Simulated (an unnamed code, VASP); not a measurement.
# Cross-check of Te2Pt between VASP and the unnamed code, part 2 of 2

One calculation is typed for both programs; each brings its own data sets. How far apart do they land? Of the first pair: The structure shown is the start of the unnamed-code relaxation below; VASP solves that cell, so the two are compared at the walk's first step.

VASP 6.6.1 and the unnamed code.

So far: The starting structure; the unnamed code: relaxation, PBE; VASP: single point, PBE, start cell, pair 1.

## 3. VASP: single point, PBE, start cell, pair 1 (continued)

Level of this step: PBE; plane waves and PAW (Pt, Te) (VASP).

Numbers of over 12 decimals in the logs are rounded to 6 here.

Parts of OUTCAR (step 3):

```text
ion  position               nearest neighbor table
   1  0.333  0.667  0.321-   2 2.64   3 2.64   2 2.64   3 2.64   3 2.64   2 2.64
   2  0.000  0.000  0.365-   1 2.64   1 2.64   1 2.64   3 3.44   3 3.44   3 3.44
   3  0.667  0.333  0.277-   1 2.64   1 2.64   1 2.64   2 3.44   2 3.44   2 3.44

  LATTYP: Found a hexagonal cell.
 ALAT       =     4.0102380000
 C/A-ratio  =     7.2047716370

 Subroutine GETGRP returns: Found 12 space group operations
 (whereof  6 operations were pure point group operations)

The static configuration has the point symmetry C_3v.
 The point group associated with its full space group is D_3d.

 Found     10 irreducible k-points:

   k-points           NKPTS =     10   k-points in BZ     NKDIM =     10   number of bands    NBANDS=     17

   dimension x,y,z NGX =    28 NGY =   28 NGZ =  192
   dimension x,y,z NGXF=    56 NGYF=   56 NGZF=  384

   ENCUT  =  400.0 eV  29.40 Ry    5.42 a.u.   6.54  6.54 47.12*2*pi/ulx,y,z

   NELECT =      22.0000    total number of electrons

 k-points in reciprocal lattice and weights: Automatic mesh
   0.00000000  0.00000000  0.00000000       0.016
   0.12500000  0.00000000  0.00000000       0.094
   0.25000000  0.00000000  0.00000000       0.094
   0.37500000  0.00000000  0.00000000       0.094
   0.50000000  0.00000000  0.00000000       0.047
   0.12500000  0.12500000  0.00000000       0.094
   0.25000000  0.12500000  0.00000000       0.188
   0.37500000  0.12500000  0.00000000       0.188
   0.25000000  0.25000000  0.00000000       0.094
   0.37500000  0.25000000  0.00000000       0.094

 dipolmoment           0.000000      0.000000      0.000003 electrons x Angstroem

 average (electrostatic) potential at core
       1 -77.0679       2 -97.0631       3 -97.0631

 E-fermi :  -1.9612

 k-point     1 :       0.0000    0.0000    0.0000
  band No.  band energies     occupation
    ...
      7      -6.0399      2.00000
      8      -4.1659      2.00000
      9      -2.9603      2.00000
     10      -2.5629      1.99999
     11      -2.5629      1.99999
     12       0.0804      0.00000
     13       0.0804      0.00000
     14       1.3818      0.00000
     15       1.5095      0.00000
     16       2.2540      0.00000
    ...

 k-point     2 :       0.1250    0.0000    0.0000
  band No.  band energies     occupation
    ...
      7      -6.1252      2.00000
      8      -4.5604      2.00000
      9      -3.0548      2.00000
     10      -2.7643      2.00000
     11      -2.6481      2.00000
     12      -0.9161      0.00000
     13      -0.1287      0.00000
     14       1.8552      0.00000
     15       1.9090      0.00000
     16       2.3858      0.00000
    ...

 k-point     3 :       0.2500    0.0000    0.0000
  band No.  band energies     occupation
    ...
      7      -6.2471      2.00000
      8      -5.2488      2.00000
      9      -3.8266      2.00000
     10      -3.4477      2.00000
     11      -2.5607      1.99999
     12      -1.5719      0.00083
     13      -0.2238      0.00000
     14       1.4419      0.00000
     15       2.4469      0.00000
     16       2.6177      0.00000
    ...

  Total        3.3235841      3.3235841      3.6527296      0.0000000      0.0000000      0.0000000
  in kB       13.2329281     13.2329282     14.5434288      0.0000000      0.0000000      0.0000000
  external PRESSURE =      13.6697617 kB  Pullay stress =       0.0000000 kB

  energy-cutoff  :      400.00
  volume of cell :      402.40
      direct lattice vectors                 reciprocal lattice vectors
     4.010238000  0.000000000  0.000000000     0.249361759  0.143969078  0.000000000
    -2.005119000  3.472968000  0.000000000     0.000000000  0.287938155  0.000000000
     0.000000000  0.000000000 28.892849000     0.000000000  0.000000000  0.034610640

 POSITION                                       TOTAL-FORCE (eV/Angst)
 -----------------------------------------------------------------------------------
     -0.00000      2.31531      9.28155         0.000000     -0.000000      0.000000
      0.00000      0.00000     10.55476        -0.000000      0.000000      1.442331
      2.00512      1.15766      8.00834         0.000000     -0.000000     -1.442331
 -----------------------------------------------------------------------------------
    total drift:                               -0.000000     -0.000000      0.000046

  FREE ENERGIE OF THE ION-ELECTRON SYSTEM (eV)
  ---------------------------------------------------
  free  energy   TOTEN  =       -13.3201509149 eV

  energy  without entropy=      -13.3200790282  energy(sigma->0) =      -13.32011497

 vacuum level on the upper side and lower side of the slab         2.389         2.389

 total charge
# of ion       s       p       d       tot
------------------------------------------
    1        0.699   0.738   8.095   9.533
    2        1.386   1.924   0.066   3.376
    3        1.386   1.924   0.066   3.376
--------------------------------------------------
tot          3.471   4.587   8.227  16.284

[... 3 further parts left out ...]
```

## 4. Differences

Known differences besides the potentials themselves: the unnamed code cuts the interaction across the vacuum, VASP repeats the sheet with a dipole correction (LDIPOL); the data sets hold 50 valence electrons in the unnamed code (on its default PAW (the set named soft_2) files) and 22 in VASP; the cutoff is 420 eV in the unnamed code and 400 eV in VASP. Total energies have different zeros and are not compared.

Forces (eV/Å; atoms numbered as in POSCAR):

| atom | unnamed code x, y, z | VASP x, y, z |
| --- | --- | --- |
| Pt1 | 0.000, 0.000, 0.000 | 0.000, 0.000, 0.000 |
| Te2 | 0.000, 0.000, 1.459 | 0.000, 0.000, 1.442 |
| Te3 | 0.000, 0.000, -1.459 | 0.000, 0.000, -1.442 |

The forces differ by 8.0 meV/Å r.m.s., which is 1.2 % of the r.m.s. force of 0.680 eV/Å (both taken over all components). Where the cell holds vacuum, a pressure given here is an average over it and none of the material.

## 5. The unnamed code: relaxation, PBE

This run makes the geometry at which the two programs are then compared.

The structure compared here is the end of the unnamed-code relaxation.

This is the run of step 2 again, met here at its other cell.

## 6. VASP: single point, PBE, relaxed cell, pair 2

The same cell, functional, mesh and smearing now go to VASP, with its own data sets.

Contents of INCAR:

```
SYSTEM = Te2Pt
PREC = Accurate
ENCUT = 400
EDIFF = 1E-06
NELM = 120
ISMEAR = -1
SIGMA = 0.05
LREAL = .FALSE.
ALGO = Normal
GGA = PE
NBANDS = 17
LASPH = .TRUE.
LORBIT = 11
LWAVE = .FALSE.
LCHARG = .FALSE.
ISIF = 2
LDIPOL = .TRUE.
IDIPOL = 3
DIPOL = 0.5 0.5 0.321
LVHAR = .TRUE.
GGA_COMPAT = .FALSE.
EFERMI = MIDGAP
NELMDL = -8
KPAR = 2
```

Contents of POSCAR:

```
Te2Pt
1.0
    4.0247622073      0.0000000029      0.0000000000
   -2.0123811062      3.4855463143      0.0000000000
    0.0000000000      0.0000000000     28.8928488570
Pt Te
1 2
Direct
    0.3333333333      0.6666666667      0.3212403888
    0.0000000000      0.0000000000      0.3693088030
    0.6666666667      0.3333333333      0.2731719746
```

Contents of KPOINTS:

```
Automatic mesh
0
Gamma
8 8 1
0 0 0
```

Potentials, in the order of the species: Pt and Te (PBE family, release 64).

On the command line:

```bash
mpirun -np 2 vasp_std
```

The program printed:

```text
[... set-up lines as in an earlier step ...]
 entering main loop
       N       E                     dE             d eps       ncg     rms          rms(c)
DAV:   1     0.152930355917E+03    0.15293E+03   -0.56250E+03   340   0.718E+02
DAV:   2     0.300321526902E+01   -0.14993E+03   -0.14354E+03   594   0.137E+02
DAV:   3    -0.137120115252E+02   -0.16715E+02   -0.16555E+02   444   0.581E+01
DAV:   4    -0.139825796539E+02   -0.27057E+00   -0.27030E+00   491   0.895E+00
[...]
DAV:  23    -0.134894652435E+02   -0.25881E-05   -0.46737E-08   368   0.112E-03    0.150E-03
DAV:  24    -0.134894675983E+02   -0.23548E-05   -0.10191E-07   342   0.190E-03    0.543E-04
DAV:  25    -0.134894682440E+02   -0.64568E-06   -0.10342E-08   374   0.391E-04
   1 F= -.13489468E+02 E0= -.13489440E+02  d E =-.559706E-04
```

OUTCAR, selected parts (step 6):

```text
  Total       -0.1387231     -0.1387231     -0.0603639      0.0000000      0.0000000      0.0000000
  in kB       -0.5483500     -0.5483500     -0.2386089      0.0000000      0.0000000      0.0000000
  external PRESSURE =      -0.4451030 kB  Pullay stress =       0.0000000 kB

 POSITION                                       TOTAL-FORCE (eV/Angst)
 -----------------------------------------------------------------------------------
     -0.00000      2.32370      9.28155        -0.000000      0.000000      0.000000
      0.00000      0.00000     10.67038         0.000000     -0.000000     -0.014413
      2.01238      1.16185      7.89272        -0.000000      0.000000      0.014413
 -----------------------------------------------------------------------------------
    total drift:                                0.000000      0.000000      0.000061

  FREE ENERGIE OF THE ION-ELECTRON SYSTEM (eV)
  ---------------------------------------------------
  free  energy   TOTEN  =       -13.4894682440 eV

  energy  without entropy=      -13.4894122734  energy(sigma->0) =      -13.48944026

[... 1 part as in an earlier step ...]

[... 2 further parts left out ...]
[key lines of the parts left out:]
E-fermi :  -2.0779
```

## 7. Side by side

What differs besides the data sets and the points named for the pairs above, as far as they apply: the data sets hold 50 valence electrons in the unnamed code (on its default PAW (the set named soft_2) files) and 22 in VASP. Total energies have different zeros and are not compared.

The two programs side by side:

| quantity | unnamed code | VASP | difference |
| --- | --- | --- | --- |
| gap on the k mesh (eV) | 0.799 | 0.793 | +0.005 |

The largest component of a force difference here is 19 meV/Å. A gap on the mesh is an upper bound, since the band edges may lie between its points; neither run holds spin-orbit coupling, which can move the band edges of a compound of Pt. Where the cell holds vacuum, a pressure given here is an average over it and none of the material.

## 8. Outcome

```
r.m.s. force difference (single point, PBE, start cell, pair 1)           : 1.2 % of the r.m.s. force
difference in gap on the k mesh (single point, PBE, relaxed cell, pair 2) : 0.0054 eV
r.m.s. force difference (single point, PBE, relaxed cell, pair 2)         : 8.8 meV/Å
```

In words: The r.m.s. force difference is 8.8 meV/Å (single point, PBE, relaxed cell, pair 2), within the 12 meV/Å picked in this series as the mark of a large difference. The data sets hold unlike numbers of valence electrons (50 in the unnamed code and 22 in VASP), so part of the differences may come from the potentials. How closely two codes agree says nothing of how well the functional describes the real material.

[Lines on the potential files, build, host, timing and source positions are cut from VASP's logs without a mark.]

[Logs are printed without paths, hosts, clocks, repeated set-up lines and the standing remarks that a program may print on its own settings, such as how far it seeks lower states.]

[Hosts, paths, dates, database ids (printed as entryN), source tags and the programs' standing remarks are cut or masked in the printed files.]

[VASP runs that did not converge can be left out without a line of their own.]
